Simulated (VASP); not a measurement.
# MoPt2 (Immm) in VASP: a series of runs

One crystal, MoPt2, is run at these levels: PBEsol; tasks: single point.

Everything below comes from runs of VASP 6.6.1. Logs are shortened: lines on timing, memory, paths and dates and some standing lists are left out, and cuts for length are marked.

## 1. Starting point

It takes space group Immm (No. 71, orthorhombic). The conventional cell has a = 2.748 Å, b = 3.915 Å, c = 8.238 Å, α = 90.00°, β = 90.00°, γ = 90.00°. Around Mo (site symmetry mmm) lie 10 Pt at 2.68 to 2.91 Å and 2 Mo at 2.75 Å. Pt (site symmetry mm2) has 3 Pt at 2.42 to 2.75 Å and 4 Mo at 2.68 Å as nearest neighbours.

## 2. Single point, PBEsol

Contents of INCAR:

```
PREC = Accurate ; ENCUT = 520
EDIFF = 1E-7 ; ISMEAR = 0
SIGMA = 0.1 ; LREAL = F
LASPH = T ; NELM = 100
ALGO = Normal ; ISIF = 2
LWAVE = F ; LCHARG = F
GGA = PS ; NBANDS = 24
```

Contents of KPOINTS:

```
regular mesh
0
Gamma
  8 8 8
```

Contents of POSCAR:

```
MoPt2
1.0
   -1.3740000000      1.9575000000      4.1190000000
    1.3740000000     -1.9575000000      4.1190000000
    1.3740000000      1.9575000000     -4.1190000000
Mo Pt
1 2
Direct
    0.0000000000      0.0000000000      0.0000000000
    0.3530000000      0.3530000000      0.0000000000
    0.6470000000      0.6470000000      0.0000000000
```

Potentials or basis: VASP PAW PBE potentials, release 64 (Mo_sv, Pt).

Launch:

```bash
cat potpaw_PBE.64/Mo_sv/POTCAR potpaw_PBE.64/Pt/POTCAR > POTCAR
mpirun -np 1 vasp_std > vasp.out
```

OUTCAR:

```text
PREC = Accurate
   ENCUT = 520
   EDIFF = 1E-7
   ISMEAR = 0
   LREAL = F
   LASPH = T
   NELM = 100
   ISIF = 2
   GGA = PS

 ion  position               nearest neighbor table
   1  0.000  0.000  0.000-   3 2.68   3 2.68   3 2.68   2 2.68   3 2.68   2 2.68   2 2.68   2 2.68
                             2 2.91   3 2.91
   2  0.353  0.353  0.000-   3 2.42   1 2.68   1 2.68   1 2.68   1 2.68   1 2.91   3 2.93   3 2.93
                             3 2.93   3 2.93
   3  0.647  0.647  0.000-   2 2.42   1 2.68   1 2.68   1 2.68   1 2.68   1 2.91   2 2.93   2 2.93
                             2 2.93   2 2.93

  LATTYP: Found a body centered orthorhombic cell.
 ALAT       =     2.7480000000
 B/A-ratio  =     1.4246724891
 C/A-ratio  =     2.9978165939

  Lattice vectors:

 A1 = (  -1.3740000000,   1.9575000000,   4.1190000000)
 A2 = (   1.3740000000,  -1.9575000000,   4.1190000000)
 A3 = (   1.3740000000,   1.9575000000,  -4.1190000000)

Analysis of symmetry for initial positions (statically):
=====================================================================
 Subroutine PRICEL returns:
 Original cell was already a primitive cell.

 Routine SETGRP: Setting up the symmetry group for a
 body centered orthorhombic supercell.

 Subroutine GETGRP returns: Found  8 space group operations
 (whereof  8 operations were pure point group operations)
 out of a pool of  8 trial point group operations.

The static configuration has the point symmetry D_2h.

Analysis of symmetry for dynamics (positions and initial velocities):
=====================================================================
 Subroutine PRICEL returns:
 Original cell was already a primitive cell.

 Routine SETGRP: Setting up the symmetry group for a
 body centered orthorhombic supercell.

 Subroutine GETGRP returns: Found  8 space group operations
 (whereof  8 operations were pure point group operations)
 out of a pool of  8 trial point group operations.

The dynamic configuration has the point symmetry D_2h.

 Subroutine INISYM returns: Found  8 space group operations
 (whereof  8 operations are pure point group operations),
 and found     1 'primitive' translations

----------------------------------------------------------------------------------------

                                     Primitive cell

  volume of cell :      44.3139

  direct lattice vectors                    reciprocal lattice vectors
    -1.374000000  1.957500000  4.119000000     0.000000000  0.255427842  0.121388687
     1.374000000 -1.957500000  4.119000000     0.363901019  0.000000000  0.121388687
     1.374000000  1.957500000 -4.119000000     0.363901019  0.255427842  0.000000000

  length of vectors
     4.762965804  4.762965804  4.762965804     0.282804872  0.383613301  0.444597946

  position of ions in fractional coordinates (direct lattice)
     0.000000000  0.000000000  0.000000000
     0.353000000  0.353000000  0.000000000
     0.647000000  0.647000000  0.000000000

  ion indices of the primitive-cell ions
   primitive index   ion index
                 1           1
                 2           2
                 3           3

----------------------------------------------------------------------------------------

 KPOINTS: regular mesh

Automatic generation of k-mesh.
 Grid dimensions read from file:
 generate k-points for:    8    8    8

 Generating k-lattice:

  Cartesian coordinates                     Fractional coordinates (reciprocal lattice)
     0.000000000  0.031928480  0.015173586     0.125000000  0.000000000 -0.000000000
     0.045487627  0.000000000  0.015173586     0.000000000  0.125000000  0.000000000
     0.045487627  0.031928480  0.000000000    -0.000000000  0.000000000  0.125000000

  Length of vectors
     0.035350609  0.047951663  0.055574743

  Shift w.r.t. Gamma in fractional coordinates (k-lattice)
     0.000000000  0.000000000  0.000000000

 Subroutine IBZKPT returns following result:
 ===========================================

 Found     95 irreducible k-points:

 Following reciprocal coordinates:
            Coordinates               Weight
  0.000000  0.000000  0.000000      1.000000
  0.125000 -0.000000  0.000000      4.000000
  0.250000 -0.000000  0.000000      4.000000
  0.375000  0.000000  0.000000      4.000000
  0.500000 -0.000000  0.000000      2.000000
  0.000000  0.125000  0.000000      4.000000
[... 16 lines left out ...]
  0.125000  0.375000  0.000000      8.000000
  0.250000  0.375000  0.000000      8.000000
 [... further k-points ...]
   k-points           NKPTS =     95   k-points in BZ     NKDIM =     95   number of bands    NBANDS=     24
   number of dos      NEDOS =    301   number of ions     NIONS =      3
   total plane-waves  NPLWV =  46656
   dimension x,y,z NGX =    36 NGY =   36 NGZ =   36
   dimension x,y,z NGXF=    72 NGYF=   72 NGZF=   72
   ions per type =               1   2
   NGX,Y,Z   is equivalent  to a cutoff of  12.57, 12.57, 12.57 a.u.
   NGXF,Y,Z  is equivalent  to a cutoff of  25.13, 25.13, 25.13 a.u.
 SYSTEM =  unknown system
   PREC   = accura    normal or accurate (medium, high low for compatibility)
   ISTART =      0    job   : 0-new  1-cont  2-samecut
   ICHARG =      2    charge: 1-file 2-atom 10-const
   ISPIN  =      1    spin polarized calculation?
   LNONCOLLINEAR =      F non collinear calculations
   LSORBIT =      F    spin-orbit coupling
   LASPH  =      T    aspherical Exc in radial PAW
   ENCUT  =  520.0 eV  38.22 Ry    6.18 a.u.   8.86  8.86  8.86*2*pi/ulx,y,z
   NELM   =    100;   NELMIN=  2; NELMDL= -5     # of ELM steps
   EDIFF  = 0.1E-06   stopping-criterion for ELM
   LREAL  =      F    real-space projection
   EDIFFG = 0.1E-05   stopping-criterion for IOM
   NSW    =      0    number of steps for IOM
   IBRION =     -1    ionic relax: 0-MD 1-quasi-New 2-CG
   NFREE  =      0    steps in history (QN), initial steepest desc. (CG)
   ISIF   =      2    stress and relaxation
   ISYM   =      2    0-nonsym 1-usesym 2-fastsym
   POTIM  = 0.5000    time-step for ionic-motion
   TEBEG  =    0.0;   TEEND  =   0.0 temperature during run
   PSTRESS=    0.0 pullay stress
   NELECT =      34.0000    total number of electrons
   NUPDOWN=      -1.0000    fix difference up-down
   EMIN   =  10.00;   EMAX   =-10.00  energy-range for DOS
   EFERMI =   0.00;   METHOD = LEGACY
   ISMEAR =     0;   SIGMA  =   0.10  broadening in eV -4-tet -1-fermi 0-gaus
   EFERMI_NEDOS =   21; number of points for ismear=-14 and -15
   IALGO  =     38    algorithm
   IMIX   =      4    mixing-type and parameters
     AMIX     =   0.40;   BMIX     =  1.00
     AMIX_MAG =   1.60;   BMIX_MAG =  1.00
  volume/ion in A,a.u.               =      14.77        99.68
  Fermi-wavevector in a.u.,A,eV,Ry     =   1.498722  2.832174 30.560960  2.246167
  Thomas-Fermi vector in A             =   2.610444
   LORBIT       =      0    0 simple, 1 ext, 2 COOP (PROOUT), +10 PAW based schemes
   GGA     = PS    functional components
   LHFCALC =     F    Hartree Fock is set to
   AEXX    =    0.0000 exact exchange contribution
   IVDW    =     0    specifies the selected vdW correction
   LEPSILON=     F    determine dielectric tensor
   LRPA    =     F    only Hartree local field effects (RPA)
 non-spin polarized calculation
 Gauss-broadening in eV      SIGMA  =   0.10
  energy-cutoff  :      520.00
  volume of cell :       44.31
 maximum number of plane-waves:      1217
   NGX = 17   NGY = 17   NGZ = 17

 number of electron      34.0000000 magnetization

 Free energy of the ion-electron system (eV)
  ---------------------------------------------------
  ext. energy  EPLUGINS =         0.00000000
  ---------------------------------------------------
  free energy    TOTEN  =       -26.32529444 eV

  energy without entropy =      -26.31435300  energy(sigma->0) =      -26.31982372

 E-fermi :  12.3963     XC(G=0): -13.7639

 val. band max:       12.3939084225   @ k =  -0.3750  -0.3750   0.3750
 cond. band min:      12.4161812807   @ k =   0.5000   0.2500   0.0000
 fundamental gap:      0.0222728582
 Fermi energy:        12.3962655355

 k-point     1 :       0.0000    0.0000    0.0000
  band No.  band energies     occupation
      1     -48.9293      2.00000
      2     -23.1104      2.00000
      3     -23.0550      2.00000
      4     -22.5374      2.00000
      5       2.4210      2.00000
      6       6.1868      2.00000
[... 16 lines left out ...]
     23      20.9204      0.00000
     24      22.1863      0.00000

 k-point     2 :       0.1250   -0.0000    0.0000
  band No.  band energies     occupation
      1     -48.9289      2.00000
      2     -23.1154      2.00000
      3     -23.0536      2.00000
      4     -22.5378      2.00000
      5       2.6778      2.00000
      6       6.0659      2.00000
[... 16 lines left out ...]
     23      19.3256      0.00000
     24      20.8578      0.00000

 k-point     3 :       0.2500   -0.0000    0.0000
  band No.  band energies     occupation
      1     -48.9280      2.00000
      2     -23.1273      2.00000
      3     -23.0503      2.00000
      4     -22.5386      2.00000
      5       3.3830      2.00000
      6       5.7640      2.00000
[... 16 lines left out ...]
     23      19.3915      0.00000
     24      20.8747      0.00000
[... 514 lines left out ...]
 k-point    23 :       0.1250    0.3750    0.0000
  band No.  band energies     occupation
      1     -48.8386      2.00000
      2     -23.3169      2.00000
      3     -23.0301      2.00000
      4     -22.9626      2.00000
      5       5.2555      2.00000
      6       5.5315      2.00000
[... 16 lines left out ...]
     23      20.1841      0.00000
     24      22.7978      0.00000

 k-point    24 :       0.2500    0.3750    0.0000
  band No.  band energies     occupation
      1     -48.8386      2.00000
      2     -23.3141      2.00000
      3     -23.0351      2.00000
      4     -22.9644      2.00000
      5       5.5312      2.00000
      6       5.6862      2.00000
[... 16 lines left out ...]
     23      19.0294      0.00000
     24      22.1674      0.00000

 [... further k-points ...]

------------------------ aborting loop because EDIFF is reached ----------------------------------------

  FORCE on cell =-STRESS in cart. coord.  units (eV):
  Direction    XX          YY          ZZ          XY          YZ          ZX
  --------------------------------------------------------------------------------------
  -------------------------------------------------------------------------------------
  Total        0.5503584      1.4591762      7.3234866      0.0000000      0.0000000      0.0000000
  in kB       19.8982958     52.7567495    264.7818332      0.0000000      0.0000000      0.0000000
  external PRESSURE =     112.4789595 kB  Pullay stress =       0.0000000 kB

 VOLUME and BASIS-vectors are now :
 -----------------------------------------------------------------------------
  energy-cutoff  :      520.00
  volume of cell :       44.31
      direct lattice vectors                 reciprocal lattice vectors
    -1.374000000  1.957500000  4.119000000     0.000000000  0.255427842  0.121388687
     1.374000000 -1.957500000  4.119000000     0.363901019  0.000000000  0.121388687
     1.374000000  1.957500000 -4.119000000     0.363901019  0.255427842  0.000000000

 POSITION                                       TOTAL-FORCE (eV/Angst)
 -----------------------------------------------------------------------------------
      0.00000      0.00000      0.00000         0.000000      0.000000      0.000000
      0.00000      0.00000      2.90801         0.000000      0.000000     -4.879079
      0.00000      0.00000      5.32999        -0.000000     -0.000000      4.879079
 -----------------------------------------------------------------------------------
    total drift:                                0.000000      0.000000      0.000000

  FREE ENERGIE OF THE ION-ELECTRON SYSTEM (eV)
  ---------------------------------------------------
  free  energy   TOTEN  =       -26.3252944350 eV

  energy  without entropy=      -26.3143529952  energy(sigma->0) =      -26.31982372
```

Run time: 53 s. Hardware: 1 thread of Intel Xeon 6975P-C (Granite Rapids), shared host; peak memory 0.26 GiB.

What came out:

```
Free energy            : -26.3253 eV
Pressure               : 11.2 GPa
Largest force          : 4.879 eV/Å
Band gap on the k mesh : none (metal or under the smearing width)
```

Forces in eV/Å, atoms in the order of the input:
```
Mo   0.000  0.000  0.000
Pt   0.000  0.000 -4.879
Pt   0.000  0.000  4.879
```

Stress tensor (GPa, compression positive):
```
 1.99  0.00  0.00
 0.00  5.28  0.00
 0.00  0.00 26.48
```

Caveat: the PAW data sets were made with another functional, which shifts forces and pressure a little.

## 3. Single point, PBEsol (strained and moved within a subgroup)

Contents of INCAR:

```
SYSTEM = MoPt2
ALGO = Normal ; EDIFF = 1E-7
ENCUT = 520 ; GGA = PS
ISIF = 2 ; ISMEAR = 0
LASPH = .TRUE. ; LCHARG = .FALSE.
LREAL = .FALSE. ; LWAVE = .FALSE.
NBANDS = 24 ; NELM = 100
PREC = Accurate ; SIGMA = 0.1
```

Contents of KPOINTS:

```
k-points
0
G
  12 14 16
  0 0 0
```

Contents of POSCAR:

```
MoPt2
1.0
   -1.5360332850      1.7477075100      3.9802603200
    1.2065132850     -2.0052273900      3.9927232200
    1.4970790350      1.9778847900     -4.1026432200
Mo Pt
1 2
Direct
    0.0000000000      0.0000000000      0.0000000000
    0.3407079871      0.3387550286     -0.0431249141
    0.6592920129      0.6612449714      0.0431249141
```

Potentials or basis: VASP PAW PBE potentials, release 64 (Mo_sv, Pt).

Launch:

```bash
cat potpaw_PBE.64/Mo_sv/POTCAR potpaw_PBE.64/Pt/POTCAR > POTCAR
mpirun -np 1 vasp_std > vasp.out
```

OUTCAR:

```text
SYSTEM = MoPt2
   EDIFF = 1E-7
   ENCUT = 520
   GGA = PS
   ISIF = 2
   ISMEAR = 0
   LASPH = .TRUE.
   LREAL = .FALSE.
   NELM = 100
   PREC = Accurate

 ion  position               nearest neighbor table
   1  0.000  0.000  0.000-   3 2.52   2 2.52   3 2.55   2 2.55   2 2.55   3 2.55   3 2.59   2 2.59
                             2 2.90   3 2.90
   2  0.341  0.339  0.957-   3 2.20   1 2.52   1 2.55   1 2.55   1 2.59   3 2.60   1 2.90   3 2.90
                             3 2.99   3 3.19   3 3.44
   3  0.659  0.661  0.043-   2 2.20   1 2.52   1 2.55   1 2.55   1 2.59   2 2.60   1 2.90   2 2.90
[... 854 lines left out ...]
  Direction    XX          YY          ZZ          XY          YZ          ZX
  --------------------------------------------------------------------------------------
  -------------------------------------------------------------------------------------
  Total       10.7052341     16.3774239     29.7513818      2.6021116      3.1439333      2.3358400
  in kB      428.3803527    655.3585408   1190.5304722    104.1260245    125.8075472     93.4709096
  external PRESSURE =     758.0897886 kB  Pullay stress =       0.0000000 kB

 VOLUME and BASIS-vectors are now :
 -----------------------------------------------------------------------------
  energy-cutoff  :      520.00
  volume of cell :       40.04
      direct lattice vectors                 reciprocal lattice vectors
    -1.536033285  1.747707510  3.980260320     0.008231739  0.272920580  0.134578855
     1.206513285 -2.005227390  3.992723220     0.375706812  0.008567572  0.141228089
     1.497079035  1.977884790 -4.102643220     0.373626877  0.273117315  0.024263272

 POSITION                                       TOTAL-FORCE (eV/Angst)
 -----------------------------------------------------------------------------------
      0.00000      0.00000      0.00000         0.000000     -0.000000      0.000000
      1.31789      1.80877     -1.21706        -0.210597      0.395581    -12.572619
     -0.15033     -0.08840      5.08740         0.210597     -0.395581     12.572619
 -----------------------------------------------------------------------------------
    total drift:                               -0.000000     -0.000000      0.000000

  FREE ENERGIE OF THE ION-ELECTRON SYSTEM (eV)
  ---------------------------------------------------
  free  energy   TOTEN  =       -23.8256978421 eV

  energy  without entropy=      -23.8178168215  energy(sigma->0) =      -23.82175733
```

stdout:

```text
POSCAR found type information on POSCAR MoPt
 POSCAR found :  2 types and       3 ions
 scaLAPACK will be used
 -----------------------------------------------------------------------------
|                                                                             |
|                                                                             |
|     You enforced a specific xc type in the INCAR file but a different       |
|     I HOPE YOU KNOW WHAT YOU ARE DOING!                                     |
|                                                                             |
 -----------------------------------------------------------------------------

 LDA part: xc-table for (Slater+PW92), standard interpolation
 POSCAR, INCAR and KPOINTS ok, starting setup
 FFT: planning ... GRIDC
 FFT: planning ... GRID_SOFT
 FFT: planning ... GRID
 WAVECAR not read
 entering main loop
```

Run time: 12 min. Hardware: 1 thread of Intel Xeon 6975P-C (Granite Rapids), shared host; peak memory 1.2 GiB.

What came out:

```
Free energy            : -23.8257 eV
Pressure               : 75.8 GPa
Largest force          : 12.581 eV/Å
Band gap on the k mesh : none (metal or under the smearing width)
```

Forces on the atoms (eV/Å):
```
Mo    0.000   0.000   0.000
Pt   -0.211   0.396 -12.573
Pt    0.211  -0.396  12.573
```

Stress tensor (GPa, compression positive):
```
 42.84  10.41   9.35
 10.41  65.54  12.58
  9.35  12.58 119.05
```

Caveat: the cell as given lies far from equilibrium; so large a pressure means that the cell lies far from this level's equilibrium, or that cutoff or potentials fall short; the potentials were made for another functional, which shifts forces and pressure. Spin-orbit coupling is left out, which matters for the levels of Pt.
